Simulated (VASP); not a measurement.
# CaIr2 (Fd-3m) in VASP: notebook, part 2 of 2

VASP 6.6.1. Earlier steps stand in the parts before.

## 4. Single point, r2SCAN (18.30 Å³/atom)

This run uses another cell than the first one, of 18.30 Å³/atom.

Contents of POSCAR:

```
CaIr2
1.0
    0.0000000000      3.8008188174      3.8008188174
    3.8008188174      0.0000000000      3.8008188174
    3.8008188174      3.8008188174      0.0000000000
Ca Ir
2 4
Direct
    0.2500000000      0.2500000000      0.2500000000
    0.0000000000      0.0000000000      0.0000000000
    0.6250000000      0.6250000000      0.6250000000
    0.1250000000      0.6250000000      0.6250000000
    0.6250000000      0.1250000000      0.6250000000
    0.6250000000      0.6250000000      0.1250000000
```

Contents of INCAR.step1:

```
SYSTEM = CaIr2
PREC = Accurate ; ENCUT = 520
ISMEAR = 0 ; SIGMA = 0.1
LREAL = .FALSE. ; LASPH = .TRUE.
NELM = 100 ; NBANDS = 37
GGA = PE ; ALGO = Normal
EDIFF = 1E-4 ; LWAVE = .TRUE.
LCHARG = .FALSE.
```

Contents of INCAR.step2:

```
SYSTEM = CaIr2
PREC = Accurate ; ENCUT = 520
EDIFF = 1E-6 ; ISMEAR = 0
SIGMA = 0.1 ; LREAL = .FALSE.
LASPH = .TRUE. ; NELM = 100
ALGO = Normal ; ISIF = 2
LWAVE = .FALSE. ; LCHARG = .TRUE.
METAGGA = R2SCAN ; LMIXTAU = .TRUE.
LELF = .TRUE. ; LVHAR = .TRUE.
NBANDS = 37 ; ISTART = 1
```

Contents of KPOINTS:

```
Automatic mesh
0
G
  8 8 8
  0 0 0
```

Potentials or basis: VASP PAW PBE potentials, release 64 (Ca_sv, Ir).

The run is started by

```console
$ cat potpaw_PBE.64/Ca_sv/POTCAR potpaw_PBE.64/Ir/POTCAR > POTCAR
$ cp INCAR.step1 INCAR
$ mpirun -np 1 vasp_std > vasp.out
$ cp INCAR.step2 INCAR
$ mpirun -np 1 vasp_std > vasp.out
```

OUTCAR:

```text
SYSTEM = CaIr2
   PREC = Accurate
   ENCUT = 520
   EDIFF = 1E-6
   ISMEAR = 0
   LREAL = .FALSE.
   LASPH = .TRUE.
   NELM = 100
   ISIF = 2
   METAGGA = R2SCAN
   ISTART = 1

 ion  position               nearest neighbor table
   1  0.250  0.250  0.250-   4 3.15   5 3.15   6 3.15   3 3.15   4 3.15   5 3.15   3 3.15   4 3.15
                             6 3.15   3 3.15   5 3.15   6 3.15
   2  0.000  0.000  0.000-   3 3.15   5 3.15   6 3.15   3 3.15   4 3.15   6 3.15   3 3.15   4 3.15
                             5 3.15   4 3.15   5 3.15   6 3.15
   3  0.625  0.625  0.625-   4 2.69   5 2.69   6 2.69   6 2.69   5 2.69   4 2.69   2 3.15   1 3.15
                             2 3.15   1 3.15   2 3.15   1 3.15
   4  0.125  0.625  0.625-   3 2.69   6 2.69   5 2.69   3 2.69   5 2.69   6 2.69   1 3.15   2 3.15
                             1 3.15   2 3.15   1 3.15   2 3.15
   5  0.625  0.125  0.625-   3 2.69   6 2.69   3 2.69   4 2.69   6 2.69   4 2.69   1 3.15   1 3.15
                             2 3.15   1 3.15   2 3.15   2 3.15
   6  0.625  0.625  0.125-   3 2.69   3 2.69   4 2.69   5 2.69   5 2.69   4 2.69   1 3.15   2 3.15
                             2 3.15   1 3.15   2 3.15   1 3.15

  LATTYP: Found a face centered cubic cell.
 ALAT       =     7.6016376348

  Lattice vectors:

 A1 = (   0.0000000000,   3.8008188174,   3.8008188174)
 A2 = (   3.8008188174,   0.0000000000,   3.8008188174)
 A3 = (   3.8008188174,   3.8008188174,   0.0000000000)

Analysis of symmetry for initial positions (statically):
=====================================================================
 Subroutine PRICEL returns:
 Original cell was already a primitive cell.

 Routine SETGRP: Setting up the symmetry group for a
 face centered cubic supercell.

 Subroutine GETGRP returns: Found 48 space group operations
 (whereof 24 operations were pure point group operations)
 out of a pool of 48 trial point group operations.

The static configuration has the point symmetry T_d .
 The point group associated with its full space group is O_h .

Analysis of symmetry for dynamics (positions and initial velocities):
=====================================================================
 Subroutine PRICEL returns:
 Original cell was already a primitive cell.

 Routine SETGRP: Setting up the symmetry group for a
 face centered cubic supercell.

 Subroutine GETGRP returns: Found 48 space group operations
 (whereof 24 operations were pure point group operations)
 out of a pool of 48 trial point group operations.

The dynamic configuration has the point symmetry T_d .
 The point group associated with its full space group is O_h .

 Subroutine INISYM returns: Found 48 space group operations
 (whereof 24 operations are pure point group operations),
 and found     1 'primitive' translations

----------------------------------------------------------------------------------------

                                     Primitive cell

  volume of cell :     109.8150

  direct lattice vectors                    reciprocal lattice vectors
     0.000000000  3.800818817  3.800818817    -0.131550601  0.131550601  0.131550601
     3.800818817  0.000000000  3.800818817     0.131550601 -0.131550601  0.131550601
     3.800818817  3.800818817  0.000000000     0.131550601  0.131550601 -0.131550601

  length of vectors
[... 50 lines left out ...]
  0.375000  0.000000  0.000000      8.000000
  0.500000  0.000000  0.000000      4.000000
  0.125000  0.125000  0.000000      6.000000
[... 16 lines left out ...]
  0.500000  0.250000  0.125000     48.000000
 -0.375000  0.250000  0.125000     24.000000
 [... further k-points ...]
   k-points           NKPTS =     29   k-points in BZ     NKDIM =     29   number of bands    NBANDS=     37
   number of dos      NEDOS =    301   number of ions     NIONS =      6
   total plane-waves  NPLWV =  64000
   dimension x,y,z NGX =    40 NGY =   40 NGZ =   40
   dimension x,y,z NGXF=    80 NGYF=   80 NGZF=   80
   ions per type =               2   4
   NGX,Y,Z   is equivalent  to a cutoff of  12.37, 12.37, 12.37 a.u.
   NGXF,Y,Z  is equivalent  to a cutoff of  24.74, 24.74, 24.74 a.u.
 SYSTEM =  CaIr2
   PREC   = accura    normal or accurate (medium, high low for compatibility)
   ISTART =      1    job   : 0-new  1-cont  2-samecut
   ICHARG =      0    charge: 1-file 2-atom 10-const
   ISPIN  =      1    spin polarized calculation?
   LNONCOLLINEAR =      F non collinear calculations
   LSORBIT =      F    spin-orbit coupling
   LASPH  =      T    aspherical Exc in radial PAW
   ENCUT  =  520.0 eV  38.22 Ry    6.18 a.u.   9.99  9.99  9.99*2*pi/ulx,y,z
   NELM   =    100;   NELMIN=  2; NELMDL=  0     # of ELM steps
   EDIFF  = 0.1E-05   stopping-criterion for ELM
   LREAL  =      F    real-space projection
   EDIFFG = 0.1E-04   stopping-criterion for IOM
   NSW    =      0    number of steps for IOM
   IBRION =     -1    ionic relax: 0-MD 1-quasi-New 2-CG
   NFREE  =      0    steps in history (QN), initial steepest desc. (CG)
   ISIF   =      2    stress and relaxation
   ISYM   =      2    0-nonsym 1-usesym 2-fastsym
   POTIM  = 0.5000    time-step for ionic-motion
   TEBEG  =    0.0;   TEEND  =   0.0 temperature during run
   PSTRESS=    0.0 pullay stress
   NELECT =      56.0000    total number of electrons
   NUPDOWN=      -1.0000    fix difference up-down
   EMIN   =  10.00;   EMAX   =-10.00  energy-range for DOS
   EFERMI =   0.00;   METHOD = LEGACY
   ISMEAR =     0;   SIGMA  =   0.10  broadening in eV -4-tet -1-fermi 0-gaus
   EFERMI_NEDOS =   21; number of points for ismear=-14 and -15
   IALGO  =     38    algorithm
   IMIX   =      4    mixing-type and parameters
     AMIX     =   0.40;   BMIX     =  1.00
     AMIX_MAG =   1.60;   BMIX_MAG =  1.00
  volume/ion in A,a.u.               =      18.30       123.51
  Fermi-wavevector in a.u.,A,eV,Ry     =   1.307928  2.471625 23.275138  1.710674
  Thomas-Fermi vector in A             =   2.438629
   LORBIT       =      0    0 simple, 1 ext, 2 COOP (PROOUT), +10 PAW based schemes
   METAGGA = R2SCAN    functional components
   LHFCALC =     F    Hartree Fock is set to
   AEXX    =    0.0000 exact exchange contribution
   IVDW    =     0    specifies the selected vdW correction
   LEPSILON=     F    determine dielectric tensor
   LRPA    =     F    only Hartree local field effects (RPA)
 non-spin polarized calculation
 Gauss-broadening in eV      SIGMA  =   0.10
  energy-cutoff  :      520.00
  volume of cell :      109.81
 maximum number of plane-waves:      2996
   NGX = 19   NGY = 19   NGZ = 19

 number of electron      56.0000010 magnetization

 Free energy of the ion-electron system (eV)
  ---------------------------------------------------
  ext. energy  EPLUGINS =         0.00000000
  ---------------------------------------------------
  free energy    TOTEN  =      -226.71091044 eV

  energy without entropy =     -226.68256695  energy(sigma->0) =     -226.69673869

 E-fermi :   6.1244     XC(G=0): -12.6949

 val. band max:        6.1092121326   @ k =   0.5000   0.0000   0.0000
 cond. band min:       6.1346059048   @ k =  -0.3750   0.2500   0.1250
 fundamental gap:      0.0253937722
 Fermi energy:         6.1243668172

 k-point     1 :       0.0000    0.0000    0.0000
  band No.  band energies     occupation
      1     -35.5253      2.00000
      2     -35.4440      2.00000
      3     -15.8013      2.00000
      4     -15.8013      2.00000
      5     -15.8012      2.00000
      6     -15.5928      2.00000
[... 949 lines left out ...]
     36      10.2383      0.00000
     37      11.0217      0.00000

 [... further k-points ...]

------------------------ aborting loop because EDIFF is reached ----------------------------------------

  FORCE on cell =-STRESS in cart. coord.  units (eV):
  Direction    XX          YY          ZZ          XY          YZ          ZX
  --------------------------------------------------------------------------------------
  -------------------------------------------------------------------------------------
  Total       -2.8159308     -2.8159308     -2.8159308      0.0000000     -0.0000000      0.0000000
  in kB      -41.0838433    -41.0838433    -41.0838433      0.0000000     -0.0000000      0.0000000
  external PRESSURE =     -41.0838433 kB  Pullay stress =       0.0000000 kB

 VOLUME and BASIS-vectors are now :
 -----------------------------------------------------------------------------
  energy-cutoff  :      520.00
  volume of cell :      109.81
      direct lattice vectors                 reciprocal lattice vectors
     0.000000000  3.800818817  3.800818817    -0.131550601  0.131550601  0.131550601
     3.800818817  0.000000000  3.800818817     0.131550601 -0.131550601  0.131550601
     3.800818817  3.800818817  0.000000000     0.131550601  0.131550601 -0.131550601

 POSITION                                       TOTAL-FORCE (eV/Angst)
 -----------------------------------------------------------------------------------
      1.90041      1.90041      1.90041        -0.000000     -0.000000     -0.000000
      0.00000      0.00000      0.00000         0.000000      0.000000      0.000000
      4.75102      4.75102      4.75102         0.000000     -0.000000      0.000000
      4.75102      2.85061      2.85061         0.000000     -0.000000      0.000000
      2.85061      4.75102      2.85061         0.000000     -0.000000      0.000000
      2.85061      2.85061      4.75102         0.000000     -0.000000      0.000000
 -----------------------------------------------------------------------------------
    total drift:                                0.000000      0.000000      0.000000

  FREE ENERGIE OF THE ION-ELECTRON SYSTEM (eV)
  ---------------------------------------------------
  free  energy   TOTEN  =      -226.7109104359 eV

  energy  without entropy=     -226.6825669461  energy(sigma->0) =     -226.69673869
```

It took 5.1 min on 1 thread of AMD EPYC 9R45 (Zen 5), shared host; peak memory 0.28 GiB.

What came out:

```
Free energy            : -226.7109 eV
Pressure               : -4.1 GPa
Band gap on the k mesh : zero (bands 28 and 29 overlap by 1.29 eV)
```

Caveat: the cell stands under tension; the PAW data sets were made with another functional, which shifts forces and pressure a little; spin-orbit coupling is left out, which moves the levels of the heavy elements.

## 5. Single point, r2SCAN

This run uses another cell than the first one, of 17.88 Å³/atom.

Changes to POSCAR since step 4:

```diff
@@ -2,5 +2,5 @@
 1.0
-    0.0000000000      3.8008188174      3.8008188174
-    3.8008188174      0.0000000000      3.8008188174
-    3.8008188174      3.8008188174      0.0000000000
+    0.0000000000      3.7711580356      3.7711580356
+    3.7711580356      0.0000000000      3.7711580356
+    3.7711580356      3.7711580356      0.0000000000
 Ca Ir
```

Contents of INCAR.step1:

```
  PREC = Accurate
  ENCUT = 620
  ISMEAR = 0
  SIGMA = 0.1
  LREAL = False
  LASPH = True
  NELM = 120
  NBANDS = 53
  GGA = PE
  ALGO = Normal
  EDIFF = 1E-5
  LWAVE = True
  LCHARG = False
  GGA_COMPAT = False
```

Contents of INCAR.step2:

```
  PREC = Accurate
  ENCUT = 620
  EDIFF = 1E-6
  ISMEAR = 0
  SIGMA = 0.1
  LREAL = False
  LASPH = True
  NELM = 120
  ALGO = Normal
  ISIF = 2
  LWAVE = False
  LCHARG = False
  METAGGA = R2SCAN
  LMIXTAU = True
  NBANDS = 53
  ISTART = 1
  GGA_COMPAT = False
```

Contents of KPOINTS:

```
Automatic mesh
0
Gamma
  8 8 8
```

Potentials or basis: VASP PAW PBE potentials, release 64 (Ca_sv, Ir_sv_GW).

The run is started by

```console
$ cat potpaw_PBE.64/Ca_sv/POTCAR potpaw_PBE.64/Ir_sv_GW/POTCAR > POTCAR
$ cp INCAR.step1 INCAR
$ mpirun -np 1 vasp_std > vasp.out
$ cp INCAR.step2 INCAR
$ mpirun -np 1 vasp_std > vasp.out
```

It took 16 min on 1 thread of AMD EPYC 9R45 (Zen 5), shared host; peak memory 0.44 GiB.

Results (log left out):

```
Free energy            : -228.7951 eV
Pressure               : -1.2 GPa
Band gap on the k mesh : zero (bands 44 and 45 overlap by 1.29 eV)
```

Levels at points of the mesh, in eV from the Fermi level:
```
           k point  band 42  band 43  band 44  band 45  band 46  band 47
(0.00, 0.00, 0.00)    -0.20     1.09     1.09     1.09     1.26     1.26
(0.50, 0.00, 0.00)    -0.49    -0.45    -0.02    -0.02     1.95     2.58
(0.50, 0.50, 0.00)    -1.95    -0.37    -0.37    -0.18    -0.18     1.90
```

Caveat: the PAW data sets were made with another functional, which shifts forces and pressure a little; spin-orbit coupling is left out, which moves the levels of the heavy elements.

## 6. Summary

```csv
potentials or basis,cell,cutoff (eV),gap on the mesh (eV),pressure (GPa)
"VASP PAW PBE potentials, release 64 (Ca_sv, Ir)","a = 5.322 Å, angles 60.0°, 6 atoms",520,none,1.0
"VASP PAW PBE potentials, release 64 (Ca_sv, Ir)","a = 5.375 Å, angles 60.0°, 6 atoms",520,none,-4.1
"VASP PAW PBE potentials, release 64 (Ca_sv, Ir_sv_GW)","a = 5.333 Å, angles 60.0°, 6 atoms",620,none,-1.2
```

Alike in all rows: task single point; level r2SCAN; no spin polarisation; k mesh 8 × 8 × 8; smearing gaussian 0.1 eV.

Caveats: the PAW data sets were made with another functional, which shifts forces and pressure a little; spin-orbit coupling is left out, which moves the levels of the heavy elements; the cell stands under tension (at least some runs).

Total energies depend on the potentials used, so only differences within one code and one set of settings carry meaning.

The gap in the log of VASP goes by the Fermi energy; the results here count the filled bands.